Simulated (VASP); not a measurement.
# ScZn (Pm-3m) in VASP: a series of runs, part 2 of 3

VASP 6.6.1. The steps go on from the part before.

## Step 3: Relaxation of cell and atoms, r2SCAN

This run uses another cell than the first one, of 18.80 Å³/atom, 0.958 times its volume.

POSCAR

```
ScZn
1.0
    3.3500000000      0.0000000000      0.0000000000
    0.0000000000      3.3500000000      0.0000000000
    0.0000000000      0.0000000000      3.3500000000
Sc Zn
1 1
Direct
    0.0000000000      0.0000000000      0.0000000000
    0.5000000000      0.5000000000      0.5000000000
```

INCAR.step1

```
SYSTEM = ScZn
PREC = Accurate ; ENCUT = 600
ISMEAR = -1 ; SIGMA = 0.1
LREAL = .FALSE. ; LASPH = .TRUE.
NELM = 100 ; GGA = PE
ALGO = Normal ; EDIFF = 1E-4
LWAVE = .TRUE. ; LCHARG = .FALSE.
```

INCAR.step2

```
SYSTEM = ScZn
PREC = Accurate ; ENCUT = 600
EDIFF = 1E-6 ; ISMEAR = -1
SIGMA = 0.1 ; LREAL = .FALSE.
LASPH = .TRUE. ; NELM = 100
ALGO = Normal ; ISIF = 3
LWAVE = .FALSE. ; LCHARG = .FALSE.
METAGGA = R2SCAN ; LMIXTAU = .TRUE.
IBRION = 2 ; NSW = 80
EDIFFG = -0.01 ; ISTART = 1
```

KPOINTS

```
regular mesh
0
G
  9 9 9
  0 0 0
```

Potentials or basis: VASP PAW PBE potentials, release 64 (Sc_sv, Zn).

Command:

```
$ cat potpaw_PBE.64/Sc_sv/POTCAR potpaw_PBE.64/Zn/POTCAR > POTCAR
$ cp INCAR.step1 INCAR
$ mpirun -np 1 vasp_std > vasp.out
$ cp INCAR.step2 INCAR
$ mpirun -np 1 vasp_std > vasp.out
```

OUTCAR:

```text
SYSTEM = ScZn
   PREC = Accurate
   ENCUT = 600
   EDIFF = 1E-6
   ISMEAR = -1
   LREAL = .FALSE.
   LASPH = .TRUE.
   NELM = 100
   ISIF = 3
   METAGGA = R2SCAN
   IBRION = 2
   NSW = 80
   EDIFFG = -0.01
   ISTART = 1

 ion  position               nearest neighbor table
   1  0.000  0.000  0.000-   2 2.90   2 2.90   2 2.90   2 2.90   2 2.90   2 2.90   2 2.90   2 2.90

   2  0.500  0.500  0.500-   1 2.90   1 2.90   1 2.90   1 2.90   1 2.90   1 2.90   1 2.90   1 2.90

  LATTYP: Found a simple cubic cell.
 ALAT       =     3.3500000000

  Lattice vectors:

 A1 = (   3.3500000000,   0.0000000000,   0.0000000000)
 A2 = (   0.0000000000,   3.3500000000,   0.0000000000)
 A3 = (   0.0000000000,   0.0000000000,   3.3500000000)

Analysis of symmetry for initial positions (statically):
=====================================================================
 Subroutine PRICEL returns:
 Original cell was already a primitive cell.

 Routine SETGRP: Setting up the symmetry group for a
 simple cubic supercell.

 Subroutine GETGRP returns: Found 48 space group operations
 (whereof 48 operations were pure point group operations)
 out of a pool of 48 trial point group operations.

The static configuration has the point symmetry O_h .

Analysis of symmetry for dynamics (positions and initial velocities):
=====================================================================
 Subroutine PRICEL returns:
 Original cell was already a primitive cell.

 Routine SETGRP: Setting up the symmetry group for a
 simple cubic supercell.

 Subroutine GETGRP returns: Found 48 space group operations
 (whereof 48 operations were pure point group operations)
 out of a pool of 48 trial point group operations.

The dynamic configuration has the point symmetry O_h .

 Subroutine INISYM returns: Found 48 space group operations
 (whereof 48 operations are pure point group operations),
 and found     1 'primitive' translations

----------------------------------------------------------------------------------------

                                     Primitive cell

  volume of cell :      37.5954

  direct lattice vectors                    reciprocal lattice vectors
     3.350000000  0.000000000  0.000000000     0.298507463  0.000000000  0.000000000
     0.000000000  3.350000000  0.000000000     0.000000000  0.298507463  0.000000000
     0.000000000  0.000000000  3.350000000     0.000000000  0.000000000  0.298507463

  length of vectors
     3.350000000  3.350000000  3.350000000     0.298507463  0.298507463  0.298507463

  position of ions in fractional coordinates (direct lattice)
     0.000000000  0.000000000  0.000000000
     0.500000000  0.500000000  0.500000000

  ion indices of the primitive-cell ions
   primitive index   ion index
                 1           1
                 2           2

----------------------------------------------------------------------------------------

 KPOINTS: regular mesh

Automatic generation of k-mesh.
 Grid dimensions read from file:
 generate k-points for:    9    9    9

 Generating k-lattice:

  Cartesian coordinates                     Fractional coordinates (reciprocal lattice)
     0.033167496  0.000000000  0.000000000     0.111111111  0.000000000  0.000000000
     0.000000000  0.033167496  0.000000000     0.000000000  0.111111111  0.000000000
     0.000000000  0.000000000  0.033167496     0.000000000  0.000000000  0.111111111

  Length of vectors
     0.033167496  0.033167496  0.033167496

  Shift w.r.t. Gamma in fractional coordinates (k-lattice)
     0.000000000  0.000000000  0.000000000

 Subroutine IBZKPT returns following result:
 ===========================================

 Found     35 irreducible k-points:

 Following reciprocal coordinates:
            Coordinates               Weight
  0.000000  0.000000  0.000000      1.000000
  0.111111  0.000000  0.000000      6.000000
  0.222222  0.000000  0.000000      6.000000
  0.333333  0.000000  0.000000      6.000000
  0.444444  0.000000  0.000000      6.000000
  0.111111  0.111111  0.000000     12.000000
[... 16 lines left out ...]
  0.333333  0.333333  0.111111     24.000000
  0.444444  0.333333  0.111111     48.000000
 [... further k-points ...]
   k-points           NKPTS =     35   k-points in BZ     NKDIM =     35   number of bands    NBANDS=     15
   number of dos      NEDOS =    301   number of ions     NIONS =      2
   total plane-waves  NPLWV =  21952
   dimension x,y,z NGX =    28 NGY =   28 NGZ =   28
   dimension x,y,z NGXF=    56 NGYF=   56 NGZF=   56
   ions per type =               1   1
   NGX,Y,Z   is equivalent  to a cutoff of  13.90, 13.90, 13.90 a.u.
   NGXF,Y,Z  is equivalent  to a cutoff of  27.79, 27.79, 27.79 a.u.
 SYSTEM =  ScZn
   PREC   = accura    normal or accurate (medium, high low for compatibility)
   ISTART =      1    job   : 0-new  1-cont  2-samecut
   ICHARG =      0    charge: 1-file 2-atom 10-const
   ISPIN  =      1    spin polarized calculation?
   LNONCOLLINEAR =      F non collinear calculations
   LSORBIT =      F    spin-orbit coupling
   LASPH  =      T    aspherical Exc in radial PAW
   ENCUT  =  600.0 eV  44.10 Ry    6.64 a.u.   6.69  6.69  6.69*2*pi/ulx,y,z
   NELM   =    100;   NELMIN=  2; NELMDL=  0     # of ELM steps
   EDIFF  = 0.1E-05   stopping-criterion for ELM
   LREAL  =      F    real-space projection
   EDIFFG = -.1E-01   stopping-criterion for IOM
   NSW    =     80    number of steps for IOM
   IBRION =      2    ionic relax: 0-MD 1-quasi-New 2-CG
   NFREE  =      1    steps in history (QN), initial steepest desc. (CG)
   ISIF   =      3    stress and relaxation
   ISYM   =      2    0-nonsym 1-usesym 2-fastsym
   POTIM  = 0.5000    time-step for ionic-motion
   TEBEG  =    0.0;   TEEND  =   0.0 temperature during run
   PSTRESS=    0.0 pullay stress
   NELECT =      23.0000    total number of electrons
   NUPDOWN=      -1.0000    fix difference up-down
   EMIN   =  10.00;   EMAX   =-10.00  energy-range for DOS
   EFERMI =   0.00;   METHOD = LEGACY
   ISMEAR =    -1;   SIGMA  =   0.10  broadening in eV -4-tet -1-fermi 0-gaus
   EFERMI_NEDOS =   21; number of points for ismear=-14 and -15
   IALGO  =     38    algorithm
   IMIX   =      4    mixing-type and parameters
     AMIX     =   0.40;   BMIX     =  1.00
     AMIX_MAG =   1.60;   BMIX_MAG =  1.00
  volume/ion in A,a.u.               =      18.80       126.85
  Fermi-wavevector in a.u.,A,eV,Ry     =   1.389758  2.626263 26.278678  1.931428
  Thomas-Fermi vector in A             =   2.513758
   LORBIT       =      0    0 simple, 1 ext, 2 COOP (PROOUT), +10 PAW based schemes
   METAGGA = R2SCAN    functional components
   LHFCALC =     F    Hartree Fock is set to
   AEXX    =    0.0000 exact exchange contribution
   IVDW    =     0    specifies the selected vdW correction
   LEPSILON=     F    determine dielectric tensor
   LRPA    =     F    only Hartree local field effects (RPA)
 conjugate gradient relaxation of ions
 non-spin polarized calculation
  energy-cutoff  :      600.00
  volume of cell :       37.60
 maximum number of plane-waves:      1273
 NGX is ok and might be reduce to    28
   NGX = 13   NGY = 13   NGZ = 13

--------------------------------------- Ionic step        1  -------------------------------------------

 number of electron      22.9999990 magnetization

 Free energy of the ion-electron system (eV)
  ---------------------------------------------------
  ext. energy  EPLUGINS =         0.00000000
  ---------------------------------------------------
  free energy    TOTEN  =       -21.12680832 eV

  energy without entropy =      -21.07705023  energy(sigma->0) =      -21.10192927

 E-fermi :   3.6684     XC(G=0): -11.6970

 val. band max:        3.5937989309   @ k =   0.3333   0.2222   0.2222
 cond. band min:       3.7453151620   @ k =   0.1111   0.0000   0.0000
 fundamental gap:      0.1515162310
 Fermi energy:         3.6684445280

 k-point     1 :       0.0000    0.0000    0.0000
  band No.  band energies     occupation
      1     -48.1833      2.00000
      2     -25.7562      2.00000
      3     -25.7562      2.00000
      4     -25.7562      2.00000
      5      -4.4290      2.00000
      6      -3.8188      2.00000
      7      -3.8188      2.00000
      8      -3.4903      2.00000
      9      -3.4903      2.00000
     10      -3.4903      2.00000
     11       3.8531      0.27260
     12       3.8531      0.27260
     13       6.7957      0.00000
     14       6.7957      0.00000
     15       6.7957      0.00000
[... 519 lines left out ...]
  energy  without entropy=      -21.0790312999  energy(sigma->0) =      -21.10378605

--------------------------------------- Ionic step        4  -------------------------------------------

 number of electron      22.9999994 magnetization

 Free energy of the ion-electron system (eV)
  ---------------------------------------------------
  ext. energy  EPLUGINS =         0.00000000
  ---------------------------------------------------
  free energy    TOTEN  =       -21.12852743 eV

  energy without entropy =      -21.07899440  energy(sigma->0) =      -21.10376092

 E-fermi :   3.7431     XC(G=0): -11.7596

 val. band max:        3.6648447719   @ k =   0.3333   0.2222   0.2222
 cond. band min:       3.8200895000   @ k =   0.1111   0.0000   0.0000
 fundamental gap:      0.1552447281
 Fermi energy:         3.7430879441

 k-point     1 :       0.0000    0.0000    0.0000
  band No.  band energies     occupation
      1     -48.0709      2.00000
      2     -25.6433      2.00000
      3     -25.6433      2.00000
      4     -25.6433      2.00000
      5      -4.4052      2.00000
      6      -3.7701      2.00000
      7      -3.7701      2.00000
      8      -3.4319      2.00000
      9      -3.4319      2.00000
     10      -3.4319      2.00000
     11       3.9274      0.27326
     12       3.9274      0.27326
     13       6.9158      0.00000
     14       6.9158      0.00000
     15       6.9158      0.00000
[... 443 lines left out ...]
  FREE ENERGIE OF THE ION-ELECTRON SYSTEM (eV)
  ---------------------------------------------------
  free  energy   TOTEN  =       -21.1285274319 eV

  energy  without entropy=      -21.0789944024  energy(sigma->0) =      -21.10376092

 reached required accuracy - stopping structural energy minimisation
```

Run time: 1.9 min. Hardware: 1 thread of Intel Xeon 6975P-C (Granite Rapids), shared host; peak memory 0.18 GiB.

What came out:

| Quantity | Value |
| --- | --- |
| Free energy | -21.1285 eV |
| Relaxed volume | 18.57 Å³/atom |
| Relaxed cell | a = 3.336 Å, b = 3.336 Å, c = 3.336 Å, α = 90.00°, β = 90.00°, γ = 90.00° |
| Space group after relaxing (to 0.05 Å) | Pm-3m (No. 221) |
| Energy gained by relaxing | 0.9 meV/atom |
| Ionic steps | 4 |
| Pressure after relaxing | 0.0 GPa |

Step by step:
| step | energy change (eV) | largest force (eV/Å) | pressure (GPa) | volume (Å³) |
| --- | --- | --- | --- | --- |
| 1 | 0.0000 | 0.0000 | -1.02 | 37.60 |
| 2 | -0.0016 | 0.0000 | 0.38 | 36.95 |
| 3 | -0.0017 | 0.0000 | 0.10 | 37.09 |
| 4 | -0.0017 | 0.0000 | -0.03 | 37.14 |

Final structure:
```cif
data_structure
_symmetry_space_group_name_H-M 'P 1'
_symmetry_Int_Tables_number 1
_cell_length_a 3.3363
_cell_length_b 3.3363
_cell_length_c 3.3363
_cell_angle_alpha 90.000
_cell_angle_beta 90.000
_cell_angle_gamma 90.000
_cell_volume 37.14
loop_
_atom_site_label
_atom_site_type_symbol
_atom_site_fract_x
_atom_site_fract_y
_atom_site_fract_z
_atom_site_occupancy
Sc1 Sc 0.00000 0.00000 0.00000 1
Zn1 Zn 0.50000 0.50000 0.50000 1
```

Caveat: the PAW data sets were made with another functional, which shifts forces and pressure a little.

## Step 4: Relaxation of the atoms, r2SCAN

This run uses another cell than the first one, of 17.40 Å³/atom, 0.887 times its volume.

POSCAR

```
ScZn
1.0
    3.2646618800      0.0000000000      0.0000000000
    0.0000000000      3.2646618800      0.0000000000
    0.0000000000      0.0000000000      3.2646618800
Sc Zn
1 1
Direct
    0.0000000000      0.0000000000      0.0000000000
    0.5000000000      0.5000000000      0.5000000000
```

INCAR.step1

```
ALGO = Normal ; EDIFF = 1E-4
ENCUT = 520 ; GGA = PE
ISMEAR = -1 ; LASPH = True
LCHARG = False ; LREAL = False
LWAVE = True ; NELM = 80
PREC = Accurate ; SIGMA = 0.1
```

INCAR.step2

```
ALGO = Normal ; EDIFF = 1E-6
EDIFFG = -0.01 ; ENCUT = 520
IBRION = 2 ; ISIF = 2
ISMEAR = -1 ; ISTART = 1
LASPH = True ; LCHARG = False
LMIXTAU = True ; LREAL = False
LWAVE = False ; METAGGA = R2SCAN
NELM = 80 ; NSW = 50
PREC = Accurate ; SIGMA = 0.1
```

KPOINTS

```
k-points
0
Gamma
  10 10 10
```

Potentials or basis: VASP PAW PBE potentials, release 64 (Sc_sv, Zn).

Command:

```
$ cat potpaw_PBE.64/Sc_sv/POTCAR potpaw_PBE.64/Zn/POTCAR > POTCAR
$ cp INCAR.step1 INCAR
$ mpirun -np 1 vasp_std > vasp.out
$ cp INCAR.step2 INCAR
$ mpirun -np 1 vasp_std > vasp.out
```

OUTCAR:

```text
EDIFF = 1E-6
   EDIFFG = -0.01
   ENCUT = 520
   IBRION = 2
   ISIF = 2
   ISMEAR = -1
   ISTART = 1
   LASPH = True
   LREAL = False
   METAGGA = R2SCAN
   NELM = 80
   NSW = 50
   PREC = Accurate

 ion  position               nearest neighbor table
   1  0.000  0.000  0.000-   2 2.83   2 2.83   2 2.83   2 2.83   2 2.83   2 2.83   2 2.83   2 2.83

   2  0.500  0.500  0.500-   1 2.83   1 2.83   1 2.83   1 2.83   1 2.83   1 2.83   1 2.83   1 2.83

  LATTYP: Found a simple cubic cell.
 ALAT       =     3.2646618800

  Lattice vectors:

 A1 = (   3.2646618800,   0.0000000000,   0.0000000000)
 A2 = (   0.0000000000,   3.2646618800,   0.0000000000)
 A3 = (   0.0000000000,   0.0000000000,   3.2646618800)

Analysis of symmetry for initial positions (statically):
=====================================================================
 Subroutine PRICEL returns:
 Original cell was already a primitive cell.

 Routine SETGRP: Setting up the symmetry group for a
 simple cubic supercell.

 Subroutine GETGRP returns: Found 48 space group operations
 (whereof 48 operations were pure point group operations)
 out of a pool of 48 trial point group operations.

The static configuration has the point symmetry O_h .
[... 170 lines left out ...]
      1     -47.4624      2.00000
      2     -25.0302      2.00000
      3     -25.0302      2.00000
      4     -25.0302      2.00000
      5      -4.2675      2.00000
      6      -3.5125      2.00000
      7      -3.5125      2.00000
      8      -3.1169      2.00000
      9      -3.1169      2.00000
     10      -3.1169      2.00000
     11       4.3310      0.31250
     12       4.3310      0.31250
     13       7.5704      0.00000
     14       7.5704      0.00000
[... 401 lines left out ...]
      2     -25.1837      2.00000
      3     -25.0378      2.00000
      4     -25.0356      2.00000
      5      -3.4010      2.00000
      6      -3.3581      2.00000
      7      -3.2273      2.00000
      8      -3.1873      2.00000
      9      -3.1233      2.00000
     10      -2.4183      2.00000
     11       2.9161      1.99999
     12       4.5541      0.03901
     13       5.8545      0.00000
     14       5.9506      0.00000
     15       7.2729      0.00000

 [... further k-points ...]
[... 5 lines left out ...]
  --------------------------------------------------------------------------------------
  -------------------------------------------------------------------------------------
  Total        1.3406768      1.3406768      1.3406768      0.0000000      0.0000000      0.0000000
  in kB       61.7333802     61.7333802     61.7333802      0.0000000      0.0000000      0.0000000
  external PRESSURE =      61.7333802 kB  Pullay stress =       0.0000000 kB

 VOLUME and BASIS-vectors are now :
 -----------------------------------------------------------------------------
  energy-cutoff  :      520.00
  volume of cell :       34.79
      direct lattice vectors                 reciprocal lattice vectors
     3.264661880  0.000000000  0.000000000     0.306310435  0.000000000  0.000000000
     0.000000000  3.264661880  0.000000000     0.000000000  0.306310435  0.000000000
     0.000000000  0.000000000  3.264661880     0.000000000  0.000000000  0.306310435

 POSITION                                       TOTAL-FORCE (eV/Angst)
 -----------------------------------------------------------------------------------
      0.00000      0.00000      0.00000         0.000000      0.000000      0.000000
      1.63233      1.63233      1.63233         0.000000      0.000000      0.000000
 -----------------------------------------------------------------------------------
    total drift:                                0.000000      0.000000     -0.000000

  FREE ENERGIE OF THE ION-ELECTRON SYSTEM (eV)
  ---------------------------------------------------
  free  energy   TOTEN  =       -21.0860815258 eV

  energy  without entropy=      -21.0354164134  energy(sigma->0) =      -21.06074897

 reached required accuracy - stopping structural energy minimisation
```

OUTCAR.step1:

```text
EDIFF = 1E-4
   ENCUT = 520
   GGA = PE
   ISMEAR = -1
   LASPH = True
[... 653 lines left out ...]
      0.00000      0.00000      0.00000         0.000000      0.000000      0.000000
      1.63233      1.63233      1.63233         0.000000      0.000000      0.000000
 -----------------------------------------------------------------------------------
    total drift:                                0.000000      0.000000     -0.000000

  FREE ENERGIE OF THE ION-ELECTRON SYSTEM (eV)
  ---------------------------------------------------
  free  energy   TOTEN  =        -8.0827823575 eV

  energy  without entropy=       -8.0221046331  energy(sigma->0) =       -8.05244350
```

OSZICAR.step1:

```text
N       E                     dE             d eps       ncg     rms          rms(c)
DAV:   1     0.156753810844E+03    0.15675E+03   -0.11086E+04  1696   0.192E+03
DAV:   2    -0.309061503820E+01   -0.15984E+03   -0.15844E+03  1729   0.470E+02
DAV:   3    -0.902914005120E+01   -0.59385E+01   -0.58873E+01  2479   0.103E+02
DAV:   4    -0.910808799368E+01   -0.78948E-01   -0.78831E-01  1970   0.102E+01
DAV:   5    -0.911037490133E+01   -0.22869E-02   -0.22867E-02  2570   0.167E+00    0.737E+00
DAV:   6    -0.815361775693E+01    0.95676E+00   -0.30070E+00  2219   0.252E+01    0.248E+00
DAV:   7    -0.809333979594E+01    0.60278E-01   -0.43418E-01  2403   0.649E+00    0.908E-01
DAV:   8    -0.808554300645E+01    0.77968E-02   -0.31896E-02  2366   0.279E+00    0.608E-01
DAV:   9    -0.808290218404E+01    0.26408E-02   -0.33943E-03  1818   0.895E-01    0.820E-02
DAV:  10    -0.808280877508E+01    0.93409E-04   -0.20159E-03  2219   0.503E-01    0.395E-02
DAV:  11    -0.808278235750E+01    0.26418E-04   -0.20562E-04  1638   0.154E-01
   1 F= -.80827824E+01 E0= -.80524435E+01  d E =-.606777E-01
```

Run time: 26 s. Hardware: 1 thread of Intel Xeon 6975P-C (Granite Rapids), shared host; peak memory 0.16 GiB.

What came out:

```
Free energy             : -21.0861 eV
Pressure after relaxing : 6.2 GPa
```

Final structure:
```
CELL_PARAMETERS angstrom
3.26466 0.00000 0.00000
0.00000 3.26466 0.00000
0.00000 0.00000 3.26466
ATOMIC_POSITIONS crystal
Sc 0.00000 0.00000 0.00000
Zn 0.50000 0.50000 0.50000
```

Caveat: the relaxation stopped at its first step, so nothing moved; the PAW data sets were made with another functional, which shifts forces and pressure a little.

(Continued in part 3 of 3.)
